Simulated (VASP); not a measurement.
# CaF2 (Fluorite) with PBE + D3(BJ): from relaxation to properties, part 6 of 8

How well does PBE + D3(BJ) reproduce what experiment finds for CaF2 (Fluorite)? The cell is relaxed first, and properties follow on it. The start is a cell from a database of measured crystal structures.

VASP 6.6.1, plane waves and PAW; the level of theory is named at each step.

So far. Step 8 (Independent-particle dielectric function (PBE + D3(BJ))): Its static limit, 2.30, stands beside 2.27 from the response with local fields; local fields, the finite band count and the meshes make the difference. The mean of ε2 over directions passes 5 % of its top at 7.65 eV, against a least direct gap of 7.49 eV on this mesh, so absorption sets in close to the direct gap. The indirect gap (7.24 eV in the band run) doesn't show, since phonons are left out.

## 10. Band structure (HSE06)

This step: HSE06; plane waves and PAW (Ca_sv, F) (VASP 6.6.1).

HSE06 mixes in a quarter of exact exchange at short range, at far higher cost; in semiconductors this cures much of the gap error, while metals seldom gain.

INCAR reads:

```
SYSTEM = CaF2
PREC = Accurate
ENCUT = 520
EDIFF = 1E-06
NELM = 100
ISMEAR = 0
SIGMA = 0.05
LREAL = .FALSE.
ALGO = Normal
LHFCALC = .TRUE.
AEXX = 0.25
GGA = PE
HFSCREEN = 0.2
LASPH = .TRUE.
NBANDS = 18
PRECFOCK = Fast
LORBIT = 11
LWAVE = .FALSE.
LCHARG = .FALSE.
KPAR = 2
```

POSCAR reads:

```
CaF2
1.0
    0.0000000000      2.7369642867      2.7369642867
    2.7369642867      0.0000000000      2.7369642867
    2.7369642867      2.7369642867      0.0000000000
Ca F
1 2
Direct
    0.0000000000      0.0000000000      0.0000000000
    0.2500000000      0.2500000000      0.2500000000
    0.7500000000      0.7500000000      0.7500000000
```

KPOINTS reads:

```
Automatic mesh
0
Gamma
4 4 4
0 0 0
```

KPOINTS_OPT reads:

```
Line mode
6
Line-mode
Reciprocal
  0.00000000   0.00000000   0.00000000 GAMMA
  0.50000000   0.00000000   0.50000000 X

  0.50000000   0.00000000   0.50000000 X
  0.50000000   0.25000000   0.75000000 W

  0.50000000   0.25000000   0.75000000 W
  0.37500000   0.37500000   0.75000000 K

  0.37500000   0.37500000   0.75000000 K
  0.00000000   0.00000000   0.00000000 GAMMA

  0.00000000   0.00000000   0.00000000 GAMMA
  0.50000000   0.50000000   0.50000000 L

  0.50000000   0.50000000   0.50000000 L
  0.62500000   0.25000000   0.62500000 U

  0.62500000   0.25000000   0.62500000 U
  0.50000000   0.25000000   0.75000000 W

  0.50000000   0.25000000   0.75000000 W
  0.50000000   0.50000000   0.50000000 L

  0.50000000   0.50000000   0.50000000 L
  0.37500000   0.37500000   0.75000000 K

  0.62500000   0.25000000   0.62500000 U
  0.50000000   0.00000000   0.50000000 X
```

PAW data sets: Ca_sv and F (PBE family, release 64).

The WAVECAR or CHGCAR of an earlier step is read.

On the command line:

```sh
$ mpirun -np 2 vasp_std
```

Output:

```text
[banner, memory and clock lines left out]
running    2 mpi-ranks, on    1 nodes
 distrk:  each k-point on    1 cores,    2 groups
 distr:  one band on    1 cores,    1 groups

 POSCAR found type information on POSCAR CaF
 POSCAR found :  2 types and       3 ions
 LDA part: xc-table for (Slater+PW92), standard interpolation
 found WAVECAR, reading the header
 POSCAR, INCAR and KPOINTS ok, starting setup
 FFT: planning ... GRIDC
 FFT: planning ... GRID_SOFT
 FFT: planning ... GRID
 reading WAVECAR
 the WAVECAR file was read successfully
 initial charge from wavefunction
 entering main loop
       N       E                     dE             d eps       ncg     rms          rms(c)
DAV:   1    -0.206338614845E+02   -0.20634E+02   -0.48600E-01   328   0.763E+00    0.660E-01
DAV:   2    -0.206266775496E+02    0.71839E-02   -0.45077E-02   304   0.231E+00    0.322E-01
DAV:   3    -0.206249601553E+02    0.17174E-02   -0.99284E-03   334   0.845E-01    0.241E-01
DAV:   4    -0.206245500997E+02    0.41006E-03   -0.63182E-04   404   0.229E-01    0.147E-01
DAV:   5    -0.206243220487E+02    0.22805E-03   -0.21367E-04   352   0.141E-01    0.727E-02
DAV:   6    -0.206242603415E+02    0.61707E-04   -0.37749E-05   376   0.659E-02    0.397E-02
DAV:   7    -0.206242387407E+02    0.21601E-04   -0.82437E-06   376   0.326E-02    0.239E-02
DAV:   8    -0.206242324220E+02    0.63187E-05   -0.37146E-06   348   0.201E-02    0.146E-02
DAV:   9    -0.206242308448E+02    0.15772E-05   -0.11112E-06   258   0.122E-02    0.877E-03
DAV:  10    -0.206242305639E+02    0.28096E-06   -0.54521E-07   250   0.793E-03
   1 F= -.20624231E+02 E0= -.20624231E+02  d E =-.285024E-25
 Start KPOINTS_OPT (optional k-point list driver)
k-point batch [1-8\60]
       N       E                     dE             ncg
DAV:   1    -0.644463742246E+03   -0.55017E+04      288
DAV:   2    -0.259390036906E+04   -0.19494E+04      316
DAV:   3    -0.274098440161E+04   -0.14708E+03      334
DAV:   4    -0.274663714354E+04   -0.56527E+01      414
DAV:   5    -0.274675847690E+04   -0.12133E+00      360
DAV:   6    -0.274676126989E+04   -0.27930E-02      440
DAV:   7    -0.274676136109E+04   -0.91202E-04      384
DAV:   8    -0.274676136247E+04   -0.13793E-05      370
DAV:   9    -0.274676136253E+04   -0.65051E-07      198
[...]
k-point batch [57-60\60]
       N       E                     dE             ncg
DAV:   1     0.313574970332E+04   -0.39289E+04      144
DAV:   2     0.214965952253E+04   -0.98609E+03      176
DAV:   3     0.207547433634E+04   -0.74185E+02      152
DAV:   4     0.207321790975E+04   -0.22564E+01      218
DAV:   5     0.207316056899E+04   -0.57341E-01      216
DAV:   6     0.207315931943E+04   -0.12496E-02      224
DAV:   7     0.207315927203E+04   -0.47401E-04      216
DAV:   8     0.207315927081E+04   -0.12167E-05      200
DAV:   9     0.207315927074E+04   -0.75624E-07      104
```

Wall time 4.4 min (2 MPI ranks of Intel Xeon 6975P-C (Granite Rapids), shared host); peak memory 0.54 GiB.

OUTCAR, selected parts (step 10):

```text
   k-points           NKPTS =      8   k-points in BZ     NKDIM =     64   number of bands    NBANDS=     18

   NELECT =      24.0000    total number of electrons

  exchange ACFDT corr.  =         0.00000000  see jH, gK, PRB 81, 115126

 E-fermi :  -2.2585

 k-point     1 :       0.0000    0.0000    0.0000
  band No.  band energies     occupation
    ...
      8      -4.7969      2.00000
      9      -4.7968      2.00000
     10      -2.8873      2.00000
     11      -2.8873      2.00000
     12      -2.8871      2.00000
     13       6.7038      0.00000
     14       9.1904      0.00000
     15       9.1904      0.00000
     16      11.4387      0.00000
     17      11.4387      0.00000
    ...

 POSITION                                       TOTAL-FORCE (eV/Angst)
 -----------------------------------------------------------------------------------
      0.00000      0.00000      0.00000         0.000000      0.000000      0.000000
      1.36848      1.36848      1.36848        -0.000000     -0.000000     -0.000000
      4.10545      4.10545      4.10545         0.000000     -0.000000      0.000000
 -----------------------------------------------------------------------------------
    total drift:                                0.000000      0.000000      0.000000

  FREE ENERGIE OF THE ION-ELECTRON SYSTEM (eV)
  ---------------------------------------------------
  free  energy   TOTEN  =       -20.6242305639 eV

  energy  without entropy=      -20.6242305639  energy(sigma->0) =      -20.62423056

[... 7 parts as in an earlier step ...]

[... 9 further parts left out ...]
```

The k-mesh is coarse for exact exchange; levels may shift by about 0.1 eV on a finer one. The PAW data sets were made with PBE, which is usual practice but a small mismatch for other functionals.

This step gave:

* SCF cycles: 10
* free energy (TOTEN): -20.62 eV
* Fermi energy: -2.259 eV
* least gap on mesh and path: 9.323 eV
* least direct gap on mesh and path: 9.591 eV
* valence top at k: 0.5, 0, 0.5

Electronic bands along the path, in eV, zero at the valence-band top; v1 is the highest filled band, c1 the lowest empty one:

```
          point     v4     v3     v2     v1     c1     c2     c3     c4
              Γ  -2.18  -0.27  -0.27  -0.27   9.32  11.81  11.81  14.06
0.60 of the way  -1.93  -0.83  -0.28  -0.28  10.86  12.42  12.46  12.95
              X  -1.73  -0.36  -0.36   0.00  10.46  12.18  12.87  13.70
0.60 of the way  -1.47  -0.67  -0.31  -0.05  10.67  12.33  12.62  13.06
              W  -1.09  -1.09  -0.28  -0.09  10.81  12.46  12.61  12.61
0.40 of the way  -1.30  -0.88  -0.31  -0.10  10.78  12.45  12.49  12.83
              K  -1.57  -0.65  -0.46  -0.10  10.74  12.37  12.53  13.06
0.60 of the way  -1.64  -0.96  -0.66  -0.24  10.61  11.84  11.99  13.53
              Γ  -2.18  -0.27  -0.27  -0.27   9.32  11.81  11.81  14.06
0.60 of the way  -1.61  -0.98  -0.62  -0.62  11.09  11.95  11.95  13.51
              L  -1.34  -1.27  -0.88  -0.88  12.03  12.03  12.40  12.80
0.40 of the way  -1.52  -0.86  -0.85  -0.55  11.39  12.14  12.46  13.09
              U  -1.57  -0.65  -0.46  -0.10  10.74  12.37  12.53  13.06
0.60 of the way  -1.30  -0.88  -0.31  -0.10  10.78  12.45  12.49  12.83
              W  -1.09  -1.09  -0.28  -0.09  10.81  12.46  12.61  12.61
0.40 of the way  -1.25  -1.03  -0.38  -0.37  11.00  12.30  12.56  12.87
              L  -1.34  -1.27  -0.88  -0.88  12.03  12.03  12.40  12.80
0.40 of the way  -1.52  -0.86  -0.85  -0.55  11.39  12.14  12.46  13.09
              K  -1.57  -0.65  -0.46  -0.10  10.74  12.37  12.53  13.06
      jump to U  -1.57  -0.65  -0.46  -0.10  10.74  12.37  12.53  13.06
0.40 of the way  -1.67  -0.47  -0.39  -0.03  10.57  12.25  12.73  13.33
              X  -1.73  -0.36  -0.36   0.00  10.46  12.18  12.87  13.70
```

Of the projections kept (Ca, F), the largest for each band there; the rest of the weight can lie on other orbitals:

```
point      v4      v3      v2      v1       c1       c2       c3       c4
    Γ  F 0.93  F 0.99  F 0.99  F 0.99  Ca 0.54  Ca 1.00  Ca 1.00  Ca 0.86
    X  F 0.95  F 0.97  F 0.97  F 1.00  Ca 0.80  Ca 0.94  Ca 1.00  Ca 0.95
    W  F 0.96  F 0.96  F 0.97  F 1.00  Ca 0.79  Ca 0.97  Ca 0.95  Ca 0.95
    K  F 0.96  F 0.97  F 0.98  F 0.99  Ca 0.81  Ca 0.93  Ca 0.97  Ca 0.95
    Γ  F 0.93  F 0.99  F 0.99  F 0.99  Ca 0.54  Ca 1.00  Ca 1.00  Ca 0.86
    L  F 0.97  F 0.97  F 0.97  F 0.97  Ca 0.96  Ca 0.96  Ca 0.90   F 0.77
```

The electronic bands as a text plot (rows in eV, shown from -2.8 to 12.6 only):

```
   12.3 |   ++++++++++++++++++++        +++++++++++++++++++++++++
   11.6 |++++                 +++++++++++  ++          + ++
   11.0 |    ++      +++++++++        ++     ++++++++++    +++
   10.4 |   +  ++++++         ++     +                        +++
    9.7 | ++                    +  ++
    9.1 |+                       ++
    8.4 |
    7.8 |
    7.2 |
    6.5 |
    5.9 |
    5.2 |
    4.6 |
    3.9 |
    3.3 |
    2.7 |
    2.0 |
    1.4 |
    0.7 |
    0.1 |        *************                ******        *****
   -0.5 |*******************  ***********  ************* ********
   -1.2 |   *       ****  ******      ****** *  ********** *
   -1.8 | ************ **********  **************   *************
   -2.5 |*     *************     **          *******       ******
         Γ       X    W  K        Γ      L     U  W     L   K|U X
```

The gap moves by +2.08 eV against PBE with D3(BJ), which ran on another mesh.

[end of part 6 of 8]

[Lines on the potential files, build, host, timing and source positions are cut from VASP's logs without a mark.]

[Logs are printed without paths, hosts, clocks, repeated set-up lines and the standing remarks that a program may print on its own settings, such as how far it seeks lower states.]

[Hosts, paths, dates, database ids (printed as entryN), source tags and the programs' standing remarks are cut or masked in the printed files.]

[A measured line is paired with the nearest computed mode of its activity, which favours agreement.]

[In band tables of VASP the shares of atoms and orbitals are scaled to a sum of 1 inside the atoms' spheres.]
